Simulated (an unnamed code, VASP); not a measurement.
## AlAs: VASP beside the unnamed code

Wanted: the spread between two codes on one cell, functional and k mesh. The cell is taken from a series of runs on this material, whose earlier steps may have relaxed, scaled, displaced or heated it; both programs get it as it stands.

Main program and level: unnamed code; plane waves, with VASP 6.6.1 beside it; LDA.

## 1. Set-up

Symmetry: I-4m2, No. 119, tetragonal system. The conventional cell has a = 3.861 Å, b = 3.861 Å, c = 5.794 Å, α = 90.00°, β = 90.00°, γ = 90.00°. Nearest to Al lie 4 As at 2.41 Å. Nearest to As lie 4 Al at 2.41 Å. Farther neighbours are not listed.

## 2. VASP: zone-centre phonons, LDA

Second derivatives magnify differences that forces hide, and they need a tight electronic threshold.

Lines of VASP's logs that name or quote its potential files are left out.

The input, INCAR:

```
SYSTEM = AlAs
PREC = Accurate
ENCUT = 500
EDIFF = 1E-08
NELM = 120
ISMEAR = 0
SIGMA = 0.01
LREAL = .FALSE.
ALGO = Normal
GGA = CA
NBANDS = 10
LORBIT = 11
LWAVE = .FALSE.
LCHARG = .FALSE.
ISIF = 2
IBRION = 8
LEPSILON = .TRUE.
LASPH = .TRUE.
GGA_COMPAT = .FALSE.
EFERMI = MIDGAP
KPAR = 2
```

The input, POSCAR:

```
AlAs
1.0
    0.0000000000      2.7300036123      2.8970612647
    2.7300036123      0.0000000000      2.8970612647
    2.7300036123      2.7300036123      0.0000000000
Al As
1 1
Direct
    0.0000000000      0.0000000000      0.0000000000
    0.7500000000      0.7500000000      0.7500000000
```

The input, KPOINTS:

```
Automatic mesh
0
Gamma
12 12 12
0 0 0
```

The projector-augmented-wave data sets are Al and As (LDA family, release 64).

The run is started by

```bash
$ mpirun -np 2 vasp_std
```

Numbers of over 12 decimals in the logs are rounded to 6 here.

Output:

```text
[banner, memory and clock lines left out]
running    2 mpi-ranks, on    1 nodes
 distrk:  each k-point on    1 cores,    2 groups
 distr:  one band on    1 cores,    1 groups

 POSCAR found type information on POSCAR AlAs
 POSCAR found :  2 types and       2 ions
 LDA part: xc-table for (Slater(with rela. corr.)+CA(PZ))
 , standard interpolation
 POSCAR, INCAR and KPOINTS ok, starting setup
 FFT: planning ... GRIDC
 FFT: planning ... GRID_SOFT
 FFT: planning ... GRID
 WAVECAR not read
 entering main loop
       N       E                     dE             d eps       ncg     rms          rms(c)
DAV:   1     0.131825011778E+02    0.13183E+02   -0.30115E+03  3292   0.585E+02
DAV:   2    -0.989742001676E+01   -0.23080E+02   -0.22009E+02  4290   0.893E+01
DAV:   3    -0.108105338567E+02   -0.91311E+00   -0.91158E+00  4044   0.189E+01
DAV:   4    -0.108168289693E+02   -0.62951E-02   -0.62945E-02  3922   0.181E+00
DAV:   5    -0.108168987166E+02   -0.69747E-04   -0.69747E-04  3980   0.187E-01    0.352E+00
DAV:   6    -0.105480118793E+02    0.26889E+00   -0.42441E-01  3534   0.256E+00    0.199E+00
DAV:   7    -0.104859524237E+02    0.62059E-01   -0.20464E-01  3970   0.187E+00    0.678E-01
DAV:   8    -0.104825209864E+02    0.34314E-02   -0.13851E-02  3494   0.590E-01    0.888E-02
DAV:   9    -0.104824847087E+02    0.36278E-04   -0.72050E-04  3640   0.149E-01    0.389E-02
DAV:  10    -0.104824928953E+02   -0.81866E-05   -0.37045E-05  3634   0.327E-02    0.122E-02
DAV:  11    -0.104824942447E+02   -0.13495E-05   -0.26611E-06  3904   0.984E-03    0.714E-03
DAV:  12    -0.104824938596E+02    0.38518E-06   -0.16207E-06  3542   0.521E-03    0.121E-03
DAV:  13    -0.104824938636E+02   -0.39991E-08   -0.43320E-08  3840   0.141E-03
   1 F= -.10482494E+02 E0= -.10482494E+02  d E =0.000000E+00
 Linear response reoptimize wavefunctions to high precision
DAV:   1    -0.104824938625E+02    0.10930E-08   -0.35813E-09  3564   0.291E-04
DAV:   2    -0.104824938625E+02    0.18076E-10   -0.62559E-11  1828   0.580E-05
 Linear response G [H, r] |phi>, progress :
  Direction:   1
       N       E                     dE             d eps       ncg     rms
RMM:   1    -0.420912518055E+02   -0.42091E+02    0.52140E+01  8340   0.443E+01
RMM:   2    -0.343024456184E+02    0.77888E+01   -0.34244E+00  5365   0.113E+01
RMM:   3    -0.343100110216E+02   -0.75654E-02   -0.59045E-02  5463   0.148E+00
RMM:   4    -0.343102724044E+02   -0.26138E-03   -0.11559E-03  5802   0.225E-01
RMM:   5    -0.343102766425E+02   -0.42381E-05   -0.43476E-05  5753   0.374E-02
RMM:   6    -0.343102762189E+02    0.42357E-06   -0.29476E-06  5993   0.721E-03
RMM:   7    -0.343102761101E+02    0.10887E-06   -0.14873E-07  5962   0.149E-03
RMM:   8    -0.343102760812E+02    0.28902E-07    0.63853E-07  5963   0.420E-04
RMM:   9    -0.343102760557E+02    0.25429E-07   -0.21596E-06  4732   0.203E-04
RMM:  10    -0.343102760306E+02    0.25115E-07   -0.13177E-06  3834   0.169E-04
RMM:  11    -0.343102761060E+02   -0.75409E-07   -0.17120E-06  3292   0.168E-04
RMM:  12    -0.343102761126E+02   -0.66146E-08   -0.48311E-06  2864   0.166E-04
RMM:  13    -0.343102761203E+02   -0.76528E-08    0.22984E-06  2352   0.166E-04
 Linear response G [H, r] |phi>, progress :
  Direction:   2
       N       E                     dE             d eps       ncg     rms
RMM:   1    -0.353524191112E+02   -0.35352E+02    0.85767E+01  8224   0.424E+01
RMM:   2    -0.301329548525E+02    0.52195E+01   -0.27226E+00  5368   0.103E+01
RMM:   3    -0.301455553732E+02   -0.12601E-01   -0.50464E-02  5481   0.136E+00
RMM:   4    -0.301458018957E+02   -0.24652E-03   -0.97508E-04  5822   0.209E-01
RMM:   5    -0.301458124276E+02   -0.10532E-04   -0.36099E-05  5792   0.353E-02
RMM:   6    -0.301458123614E+02    0.66217E-07   -0.16309E-06  6022   0.689E-03
RMM:   7    -0.301458123549E+02    0.65093E-08    0.49947E-08  5982   0.144E-03
 Linear response G [H, r] |phi>, progress :
  Direction:   3
       N       E                     dE             d eps       ncg     rms
RMM:   1    -0.387101467565E+02   -0.38710E+02    0.60664E+01  8132   0.426E+01
RMM:   2    -0.322059658052E+02    0.65042E+01   -0.29680E+00  5343   0.105E+01
RMM:   3    -0.322144963006E+02   -0.85305E-02   -0.55554E-02  5421   0.141E+00
RMM:   4    -0.322147800555E+02   -0.28375E-03   -0.10186E-03  5733   0.217E-01
RMM:   5    -0.322147923429E+02   -0.12287E-04   -0.35519E-05  5705   0.364E-02
RMM:   6    -0.322147925883E+02   -0.24535E-06   -0.14997E-06  5888   0.716E-03
RMM:   7    -0.322147925949E+02   -0.66180E-08    0.29493E-07  5888   0.149E-03
RMM:   8    -0.322147925919E+02    0.29594E-08   -0.21650E-07  5799   0.418E-04
RMM:   9    -0.322147925676E+02    0.24348E-07    0.22924E-06  4733   0.196E-04
RMM:  10    -0.322147925667E+02    0.85382E-09    0.90329E-07  3740   0.161E-04
RMM:  11    -0.322147925666E+02    0.13935E-09    0.13709E-06  3154   0.159E-04
RMM:  12    -0.322147925624E+02    0.41823E-08    0.57622E-07  2608   0.158E-04
[...]
change of polarisation eV/A/(eV/A) component  2 :     0.695     1.833    -0.489
 dielectric tensor                  component  2 :     2.912     8.680    -2.050
 Linear response to external field (no local field effect), progress :
  Direction:   3
       N       E                     dE             d eps       ncg     rms          rms(c)
[...]
change of polarisation eV/A/(eV/A) component  2 :     0.452     1.981     0.035
 dielectric tensor                  component  2 :     1.896     9.299     0.145
 Linear response to external field, progress :
  Direction:   3
       N       E                     dE             d eps       ncg     rms          rms(c)
RMM:   1    -0.111020319273E+01   -0.11102E+01   -0.47076E+00 12721   0.318E+00
RMM:   2    -0.112863333781E+01   -0.18430E-01   -0.12133E-02  9189   0.571E-01    0.147E+00
RMM:   3    -0.106953662815E+01    0.59097E-01   -0.40469E-02  9081   0.870E-01    0.795E-01
RMM:   4    -0.109609661560E+01   -0.26560E-01   -0.37583E-02  9165   0.881E-01    0.146E-01
RMM:   5    -0.110779719918E+01   -0.11701E-01   -0.10709E-03  9265   0.197E-01    0.188E-02
RMM:   6    -0.110832505874E+01   -0.52786E-03   -0.30436E-05  9540   0.313E-02    0.112E-02
RMM:   7    -0.110866101096E+01   -0.33595E-03   -0.15331E-06  9468   0.806E-03    0.724E-04
RMM:   8    -0.110865639015E+01    0.46208E-05   -0.23267E-08  9989   0.896E-04    0.422E-04
RMM:   9    -0.110865900808E+01   -0.26179E-05   -0.54223E-09  9767   0.297E-04    0.339E-05
RMM:  10    -0.110865932370E+01   -0.31562E-06   -0.75622E-09  6959   0.452E-05    0.992E-06
 change of polarisation eV/A/(eV/A) component  3 :     0.733     0.179     2.063
 dielectric tensor                  component  3 :     3.072     0.749     9.644
 Linear response DOF=           4
 Linear response progress:
  Degree of freedom:   1/  4
       N       E                     dE             d eps       ncg     rms          rms(c)
RMM:   1    -0.705681747738E-02   -0.70568E-02   -0.50760E-04 22696   0.538E-01
RMM:   2    -0.588955038004E-02    0.11673E-02   -0.47525E-04 14724   0.134E-01    0.504E-02
RMM:   3    -0.582989128881E-02    0.59659E-04   -0.14607E-05 15789   0.245E-02    0.305E-02
RMM:   4    -0.580120294197E-02    0.28688E-04   -0.10236E-05 15476   0.210E-02    0.224E-03
RMM:   5    -0.579356016146E-02    0.76428E-05   -0.30710E-07 16342   0.292E-03    0.664E-04
RMM:   6    -0.579079408597E-02    0.27661E-05   -0.27220E-08 16251   0.837E-04    0.215E-04
RMM:   7    -0.579042681505E-02    0.36727E-06   -0.39129E-09 16459   0.208E-04    0.414E-05
RMM:   8    -0.579040081639E-02    0.25999E-07   -0.11999E-09 16620   0.358E-05    0.165E-05
RMM:   9    -0.579040383482E-02   -0.30184E-08   -0.82975E-10 16783   0.150E-05    0.234E-06
 first order change of Fermi-energy  -0.70150E-05
 force on displaced ion       1 direction 1 :  -9.967   0.000   0.000
 Born effective charge ion    1 direction 1 :   2.025   0.000   0.000
 Linear response progress:
  Degree of freedom:   2/  4
       N       E                     dE             d eps       ncg     rms          rms(c)
RMM:   1    -0.722905804442E-02   -0.72291E-02    0.22200E-03 12955   0.558E-01
RMM:   2    -0.615780975591E-02    0.10712E-02   -0.47042E-04  8744   0.133E-01    0.524E-02
RMM:   3    -0.611419566266E-02    0.43614E-04   -0.17389E-05  9243   0.265E-02    0.313E-02
RMM:   4    -0.610952673001E-02    0.46689E-05   -0.12930E-05  9029   0.220E-02    0.321E-03
RMM:   5    -0.610193734467E-02    0.75894E-05   -0.42406E-07  9470   0.368E-03    0.630E-04
RMM:   6    -0.609963686212E-02    0.23005E-05   -0.23487E-08  9564   0.815E-04    0.251E-04
RMM:   7    -0.609909137299E-02    0.54549E-06   -0.90408E-10  9535   0.261E-04    0.501E-05
RMM:   8    -0.609900220840E-02    0.89165E-07    0.11610E-09  9691   0.559E-05    0.177E-05
RMM:   9    -0.609902391196E-02   -0.21704E-07    0.10509E-09  9757   0.195E-05    0.251E-06
RMM:  10    -0.609902029960E-02    0.36124E-08    0.10803E-09  9825   0.544E-06    0.723E-07
 first order change of Fermi-energy   0.13639E+01
 force on displaced ion       1 direction 3 :   0.000   0.000 -10.468
 Born effective charge ion    1 direction 3 :   0.000   0.000   2.284
 Linear response progress:
  Degree of freedom:   3/  4
       N       E                     dE             d eps       ncg     rms          rms(c)
RMM:   1    -0.460088367628E-01   -0.46009E-01    0.81418E-02 22070   0.118E+00
RMM:   2    -0.460308431275E-01   -0.22006E-04   -0.88951E-04 15222   0.200E-01    0.884E-02
RMM:   3    -0.461863551196E-01   -0.15551E-03   -0.72676E-05 15759   0.437E-02    0.500E-02
RMM:   4    -0.465699573114E-01   -0.38360E-03   -0.62190E-05 15448   0.391E-02    0.652E-03
RMM:   5    -0.465649611649E-01    0.49961E-05   -0.18708E-06 16178   0.768E-03    0.220E-03
RMM:   6    -0.465603647280E-01    0.45964E-05   -0.30625E-08 16662   0.109E-03    0.131E-03
RMM:   7    -0.465575379790E-01    0.28267E-05   -0.29604E-09 16576   0.347E-04    0.199E-04
RMM:   8    -0.465573100685E-01    0.22791E-06   -0.49123E-10 16973   0.780E-05    0.178E-05
RMM:   9    -0.465573440852E-01   -0.34017E-07   -0.31204E-10 17067   0.211E-05    0.260E-06
RMM:  10    -0.465573508502E-01   -0.67650E-08    0.17184E-10 17425   0.911E-06    0.186E-06
 first order change of Fermi-energy   0.41748E-04
 force on displaced ion       2 direction 1 :  -9.968   0.000   0.000
 Born effective charge ion    2 direction 1 :  -2.032   0.000   0.000
 Linear response progress:
  Degree of freedom:   4/  4
       N       E                     dE             d eps       ncg     rms          rms(c)
RMM:   1    -0.463961465484E-01   -0.46396E-01    0.87335E-02 12751   0.118E+00
RMM:   2    -0.464563319433E-01   -0.60185E-04   -0.90977E-04  9050   0.200E-01    0.945E-02
RMM:   3    -0.466203872481E-01   -0.16406E-03   -0.96896E-05  9173   0.483E-02    0.528E-02
RMM:   4    -0.470318132904E-01   -0.41143E-03   -0.82779E-05  8994   0.432E-02    0.729E-03
RMM:   5    -0.470265861984E-01    0.52271E-05   -0.26018E-06  9423   0.917E-03    0.242E-03
RMM:   6    -0.470219758103E-01    0.46104E-05   -0.32189E-08  9701   0.125E-03    0.141E-03
RMM:   7    -0.470194662309E-01    0.25096E-05    0.34423E-10  9662   0.371E-04    0.209E-04
RMM:   8    -0.470193731135E-01    0.93117E-07    0.42828E-09  9818   0.802E-05    0.218E-05
RMM:   9    -0.470193401940E-01    0.32919E-07    0.51875E-09  9939   0.260E-05    0.304E-06
RMM:  10    -0.470193506714E-01   -0.10477E-07    0.49042E-09 10099   0.102E-05    0.249E-06
RMM:  11    -0.470193505272E-01    0.14419E-09    0.73056E-09  8793   0.762E-06    0.532E-07
 first order change of Fermi-energy  -0.13634E+01
 force on displaced ion       2 direction 3 :   0.000   0.000 -10.470
 Born effective charge ion    2 direction 3 :   0.000   0.000  -2.288
 Born effective charges drift removed
 Linear response finished
```

From OUTCAR (step 2):

```text
ion  position               nearest neighbor table
   1  0.000  0.000  0.000-   2 2.41   2 2.41   2 2.41   2 2.41
   2  0.750  0.750  0.750-   1 2.41   1 2.41   1 2.41   1 2.41

  LATTYP: Found a body centered tetragonal cell.
 ALAT       =     3.8608081338
 C/A-ratio  =     1.5007538133

 Subroutine GETGRP returns: Found  8 space group operations
 (whereof  8 operations were pure point group operations)

The static configuration has the point symmetry D_2d.

 Found    163 irreducible k-points:

   k-points           NKPTS =    163   k-points in BZ     NKDIM =    163   number of bands    NBANDS=     10

   dimension x,y,z NGX =    30 NGY =   30 NGZ =   28
   dimension x,y,z NGXF=    60 NGYF=   60 NGZF=   56

   ENCUT  =  500.0 eV  36.75 Ry    6.06 a.u.   7.26  7.26  7.04*2*pi/ulx,y,z

   NELECT =       8.0000    total number of electrons

 k-points in reciprocal lattice and weights: Automatic mesh
   0.00000000  0.00000000  0.00000000       0.001
   0.08333333  0.00000000  0.00000000       0.005
   0.16666667  0.00000000  0.00000000       0.005
   0.25000000  0.00000000  0.00000000       0.005
   0.33333333  0.00000000  0.00000000       0.005
   0.41666667  0.00000000  0.00000000       0.005
   0.50000000  0.00000000  0.00000000       0.002
   0.08333333  0.08333333  0.00000000       0.001
   0.16666667  0.08333333  0.00000000       0.005
[...]
-0.33333333  0.16666667  0.50000000       0.002
  -0.25000000  0.25000000  0.50000000       0.001

 average (electrostatic) potential at core
       1 -73.8873       2 -52.5570

  Total        1.1093687      1.1093687      0.1175829      0.0000000      0.0000000     -0.0000000
  in kB       41.1597171     41.1597171      4.3625509      0.0000000      0.0000000     -0.0000000
  external PRESSURE =      28.8939950 kB  Pullay stress =       0.0000000 kB

  energy-cutoff  :      500.00
  volume of cell :       43.18
      direct lattice vectors                 reciprocal lattice vectors
     0.000000000  2.730003612  2.897061265    -0.183149941  0.183149941  0.172588687
     2.730003612  0.000000000  2.897061265     0.183149941 -0.183149941  0.172588687
     2.730003612  2.730003612  0.000000000     0.183149941  0.183149941 -0.172588687

 POSITION                                       TOTAL-FORCE (eV/Angst)
 -----------------------------------------------------------------------------------
      0.00000      0.00000      0.00000        -0.000000     -0.000000      0.000000
      4.09501      4.09501      4.34559         0.000000      0.000000     -0.000000
 -----------------------------------------------------------------------------------
    total drift:                                0.000005      0.000005     -0.000004

 MACROSCOPIC STATIC DIELECTRIC TENSOR (including local field effects in DFT)
 ------------------------------------------------------
           9.299054     0.000000    -0.000000
           0.000000     9.299054    -0.000000
          -0.000000    -0.000000     9.644270
 ------------------------------------------------------

 PIEZOELECTRIC TENSOR (including local field effects)  for field in x, y, z        (C/m^2)
          XX          YY          ZZ          XY          YZ          ZX
  --------------------------------------------------------------------------------
  x     0.00000     0.00000     0.00000     0.00000     0.66221     0.00000
  y     0.00000    -0.00000     0.00000     0.00000     0.00000     0.66221
  z     0.00000     0.00000     0.00000     0.62767     0.00000     0.00000

 BORN EFFECTIVE CHARGES (including local field effects) (in |e|, cummulative output)
 ---------------------------------------------------------------------------------
 ion    1
    1     2.02880    -0.00000    -0.00000
    2     0.00000     2.02880    -0.00000
    3     0.00000     0.00000     2.28602
 ion    2
    1    -2.02880     0.00000     0.00000
    2     0.00000    -2.02880     0.00000
    3     0.00000     0.00000    -2.28602

 Eigenvectors and eigenvalues of the dynamical matrix
 ----------------------------------------------------

   1 f  =   11.356651 THz    71.355942 2PiTHz  378.817100 cm-1    46.967313 meV
             X         Y         Z           dx          dy          dz
      0.000000  0.000000  0.000000     0.000000   -0.000000    0.857435
      4.095005  4.095005  4.345592     0.000000    0.000000   -0.514593

   2 f  =   11.081598 THz    69.627737 2PiTHz  369.642336 cm-1    45.829788 meV
             X         Y         Z           dx          dy          dz
      0.000000  0.000000  0.000000    -0.195304   -0.834900   -0.000000
      4.095005  4.095005  4.345592     0.117210    0.501058    0.000000

   3 f  =   11.081598 THz    69.627737 2PiTHz  369.642336 cm-1    45.829788 meV
             X         Y         Z           dx          dy          dz
      0.000000  0.000000  0.000000     0.834900   -0.195304   -0.000000
      4.095005  4.095005  4.345592    -0.501058    0.117210    0.000000

   4 f/i=    0.000331 THz     0.002079 2PiTHz    0.011035 cm-1     0.001368 meV
             X         Y         Z           dx          dy          dz
      0.000000  0.000000  0.000000    -0.028305    0.513806    0.000000
      4.095005  4.095005  4.345592    -0.047163    0.856141    0.000000

   5 f/i=    0.000331 THz     0.002079 2PiTHz    0.011035 cm-1     0.001368 meV
             X         Y         Z           dx          dy          dz
      0.000000  0.000000  0.000000     0.513806    0.028305    0.000000
      4.095005  4.095005  4.345592     0.856141    0.047163    0.000000

   6 f/i=    0.000445 THz     0.002793 2PiTHz    0.014829 cm-1     0.001839 meV
             X         Y         Z           dx          dy          dz
      0.000000  0.000000  0.000000     0.000000    0.000000   -0.514593
      4.095005  4.095005  4.345592    -0.000000    0.000000   -0.857435

 MACROSCOPIC STATIC DIELECTRIC TENSOR IONIC CONTRIBUTION
 ------------------------------------------------------
           1.730342    -0.000000    -0.000000
          -0.000000     1.730342    -0.000000
          -0.000000    -0.000000     2.091773
 ------------------------------------------------------

 ELASTIC MODULI CONTR FROM IONIC RELAXATION (kBar)
 Direction    XX          YY          ZZ          XY          YZ          ZX
 --------------------------------------------------------------------------------
 XX           0.0000      0.0000      0.0000      0.0000      0.0000      0.0000
 YY           0.0000      0.0000      0.0000      0.0000      0.0000      0.0000
 ZZ           0.0000      0.0000      0.0000      0.0000      0.0000      0.0000
 XY           0.0000      0.0000      0.0000   -296.7885      0.0000      0.0000
 YZ           0.0000      0.0000      0.0000      0.0000   -329.2541      0.0000
 ZX           0.0000      0.0000      0.0000      0.0000      0.0000   -313.7122
 --------------------------------------------------------------------------------

 PIEZOELECTRIC TENSOR IONIC CONTR  for field in x, y, z        (C/m^2)
          XX          YY          ZZ          XY          YZ          ZX
  --------------------------------------------------------------------------------
  x     0.00000     0.00000     0.00000     0.00000    -0.71024     0.00000
  y     0.00000     0.00000     0.00000     0.00000     0.00000    -0.69327
  z     0.00000     0.00000     0.00000    -0.74140     0.00000     0.00000
```

The dielectric response converges more slowly with the mesh than energies do, so tensor and charges may still move on a finer one.

(Continued in part 2 of 2.)

[Lines on the potential files, build, host, timing and source positions are cut from VASP's logs without a mark.]

[Logs are printed without paths, hosts, clocks, repeated set-up lines and the standing remarks that a program may print on its own settings, such as how far it seeks lower states.]

[Hosts, paths, dates, database ids (printed as entryN), source tags and the programs' standing remarks are cut or masked in the printed files.]

[VASP runs that did not converge can be left out without a line of their own.]
